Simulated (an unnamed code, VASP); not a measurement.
# TiS2: VASP beside the unnamed code, part 2 of 2

Aim: how closely do two programs agree when they are given the same cell, functional and k mesh? The cell is taken from a series of runs on this material, whose earlier steps may have relaxed, scaled, displaced or heated it; both programs get it as it stands.

VASP 6.6.1 and the unnamed code.

So far: The starting structure; VASP: relaxation of cell and atoms, PBEsol; the unnamed code: relaxation of cell and atoms, PBEsol; Differences.

## Step 5: unnamed code: zone-centre phonons, PBEsol

Level of this step: the unnamed code beside VASP: Kohn-Sham DFT, plane waves, PBEsol (unnamed code).

Second derivatives magnify differences that forces hide, and they need a tight electronic threshold.

The cell is taken from a series of runs on this material, whose earlier steps may have relaxed, scaled, displaced or heated it; both programs get it as it stands.

File input.yaml:

```yaml
crystal:
  lattice:
    - [3.3521247855, 0.0, 0.0]
    - [-1.6760623927, 2.9030252209, 0.0]
    - [0.0, 0.0, 5.6402225357]
  atoms:
    - { symbol: Ti, position: [0.0, 0.0, 0.0] }
    - { symbol: S, position: [0.3333333333, 0.6666666667, 0.2524126539] }
    - { symbol: S, position: [0.6666666667, 0.3333333333, 0.7475873461] }
kpoints:
  mp_grid: { grid: [15, 15, 8] }
hamiltonian:
  xc: pbesol
  pseudopotentials: { kind: nc, accuracy: standard }
scf:
  occupations: { method: methfessel_paxton, width: 0.15 }
output:
  eigenvalues: true
phonons:
  method: dfpt
```

On the command line:

```sh
$ dft run input.yaml --threads 4 --pin off --max-ram 7168MiB --backend cpu --events-out ev --progress --plain --runs-dir out
```

Numbers of over 12 decimals in the logs are rounded to 6 here.

The program printed:

```text
[...]
Crystal: 3 atoms, lattice volume = 54.887 Å³
Basis set: ecut = 1142.878222 eV, 4819 PW (Γ), exchange–correlation on 80×80×128 points (8 copies of the dense FFT grid, shifted against one another)
Bands: 16, of which v1, the nominal top of the filled ones, is band 12 counted from 1 (11 counted from 0)
Symmetry: 12 space group operations
k-points: 488 of 1800 (irreducible under 2 space group operations, time reversal used)
[...]
ASR residual: 1.534e-4 → 0.000e0 eV/Å²; symmetrization residual: 6.358e-6 eV/Å²
  ASR residual per site (eV/Å²): 1.53e-4 2.97e-5 2.97e-5
  Γ frequencies (cm⁻¹): 0.00 0.00 0.00 178.10 178.10 242.76 242.76 332.78 375.04
  non-analytic LO–TO correction: not included (Born effective charges unavailable; polar crystals: no LO–TO splitting at Γ)
[key lines of the parts left out:]
SCF converged after 11 iterations
Free energy (F): -2217.292943 eV
Fermi energy:    8.330692 eV
```

Wall time 5.6 min (4 threads of Arm Neoverse N1, shared host); peak memory 4.6 GiB.

## Step 6: VASP: zone-centre phonons, PBEsol

The same cell, functional, mesh and smearing now go to VASP, with its own data sets.

File INCAR:

```
SYSTEM = TiS2
PREC = Accurate
ENCUT = 500
EDIFF = 1E-08
NELM = 120
ISMEAR = 1
SIGMA = 0.15
LREAL = .FALSE.
ALGO = Normal
GGA = PS
NBANDS = 18
LASPH = .TRUE.
LORBIT = 11
LWAVE = .FALSE.
LCHARG = .FALSE.
ISIF = 2
IBRION = 8
GGA_COMPAT = .FALSE.
KPAR = 2
```

File POSCAR:

```
TiS2
1.0
    3.3521247855      0.0000000000      0.0000000000
   -1.6760623927      2.9030252209      0.0000000000
    0.0000000000      0.0000000000      5.6402225357
Ti S
1 2
Direct
    0.0000000000      0.0000000000      0.0000000000
    0.3333333333      0.6666666667      0.2524126539
    0.6666666667      0.3333333333      0.7475873461
```

File KPOINTS:

```
Automatic mesh
0
Gamma
15 15 8
0 0 0
```

The projector-augmented-wave data sets are Ti_sv and S (PBE family, release 64).

On the command line:

```sh
$ mpirun -np 2 vasp_std
```

The program printed:

```text
[banner, memory and clock lines left out]
running    2 mpi-ranks, on    1 nodes
[...]
[... a notice as in an earlier step ...]

 LDA part: xc-table for (Slater+PW92), standard interpolation
 POSCAR, INCAR and KPOINTS ok, starting setup
[...]
entering main loop
       N       E                     dE             d eps       ncg     rms          rms(c)
DAV:   1     0.205070537536E+03    0.20507E+03   -0.11512E+04  6920   0.131E+03
DAV:   2    -0.375475548554E+01   -0.20883E+03   -0.20341E+03  7294   0.345E+02
DAV:   3    -0.239112775087E+02   -0.20157E+02   -0.19694E+02 10072   0.102E+02
DAV:   4    -0.246500176638E+02   -0.73874E+00   -0.73738E+00  9110   0.183E+01
[...]
DAV:  18    -0.211371405830E+02    0.28024E-07   -0.46879E-08  6162   0.163E-03    0.123E-03
DAV:  19    -0.211371405951E+02   -0.12169E-07   -0.52216E-08  6146   0.180E-03    0.173E-04
DAV:  20    -0.211371405990E+02   -0.38704E-08   -0.31132E-09  4086   0.345E-04
   1 F= -.21137141E+02 E0= -.21137417E+02  d E =0.827753E-03
[...]
RMM:  16    -0.993671492398E-01   -0.19120E-07    0.30594E-08 87537   0.124E-04    0.102E-06
RMM:  17    -0.993671480530E-01    0.11868E-08   -0.13177E-07 84800   0.111E-04    0.854E-07
RMM:  18    -0.993671511437E-01   -0.30907E-08    0.61683E-08 83159   0.105E-04    0.473E-07
 first order change of Fermi-energy   0.33798E-04
 force on displaced ion       2 direction 1 :  -4.271   0.000   0.001
 Linear response progress:
  Degree of freedom:   4/  4
       N       E                     dE             d eps       ncg     rms          rms(c)
RMM:   1    -0.145271385964E+00   -0.14527E+00   -0.16751E-01 17011   0.207E+00
RMM:   2    -0.126100701391E+00    0.19171E-01   -0.92642E-03 13807   0.603E-01    0.176E-01
RMM:   3    -0.126493848878E+00   -0.39315E-03   -0.12790E-03 13133   0.252E-01    0.129E-01
RMM:   4    -0.126598139778E+00   -0.10429E-03   -0.71960E-04 14106   0.188E-01    0.672E-02
[...]
RMM:  32    -0.126881450653E+00    0.19008E-08   -0.17581E-07 10653   0.914E-05    0.196E-07
RMM:  33    -0.126881451542E+00   -0.88904E-09   -0.42487E-07 10629   0.916E-05    0.170E-07
RMM:  34    -0.126881451573E+00   -0.31136E-10   -0.74438E-08 10586   0.914E-05    0.169E-07
 first order change of Fermi-energy  -0.59572E-01
 force on displaced ion       2 direction 3 :  -0.000   0.000 -10.087
 Linear response finished
```

Parts of OUTCAR (step 6):

```text
  Total       -0.0089647     -0.0089647      0.0241039     -0.0000000      0.0000000      0.0000000
  in kB       -0.2616857     -0.2616857      0.7036076     -0.0000000      0.0000000      0.0000000
  external PRESSURE =       0.0600787 kB  Pullay stress =       0.0000000 kB

 POSITION                                       TOTAL-FORCE (eV/Angst)
 -----------------------------------------------------------------------------------
      0.00000      0.00000      0.00000         0.000000      0.000000      0.000000
     -0.00000      1.93535      1.42366         0.000000     -0.000000      0.014331
      1.67606      0.96768      4.21656        -0.000000      0.000000     -0.014331
 -----------------------------------------------------------------------------------
    total drift:                                0.000000      0.000000     -0.000000

[... 1 part as in an earlier step ...]

[... 1 further part left out ...]
```

## Step 7: Side by side

The two programs side by side:

```tsv
quantity	unnamed code	VASP	difference
optical mode 1 to 2 (cm⁻¹)	178.1	178.5	-0.24 %
optical mode 3 to 4 (cm⁻¹)	242.8	242.7	+0.01 %
optical mode 5 (cm⁻¹)	332.8	332.8	+0.00 %
optical mode 6 (cm⁻¹)	375.0	376.0	-0.27 %
```

Modes are paired by rising frequency, not by their patterns, so a pair may set unlike modes beside each other; they are those without the splitting of longitudinal modes.

## Step 8: What came out

```yaml
difference_in_edge_c_after_relaxation_in_the_typed_setting_relaxation_of_cell_and_atoms_pbesol: -0.10 %
r_m_s_difference_of_the_optical_zone_centre_modes_each_program_s_sorted_by_frequency_zone_centre_phonons_pbesol: 0.48 cm⁻¹
```

**Reading.** The difference in edge c after relaxation, in the typed setting is -0.10 % (relaxation of cell and atoms, PBEsol), within the 1.2 % picked in this series as the mark of a large difference, as far as the stopping tolerances let one tell. Such differences can come from data sets, numerical settings and the points named under the comparisons, not from the functional's error against experiment.

[Lines on the potential files, build, host, timing and source positions are cut from VASP's logs without a mark.]

[Logs are printed without paths, hosts, clocks, repeated set-up lines and the standing remarks that a program may print on its own settings, such as how far it seeks lower states.]

[Hosts, paths, dates, database ids (printed as entryN), source tags and the programs' standing remarks are cut or masked in the printed files.]

[VASP runs that did not converge can be left out without a line of their own.]
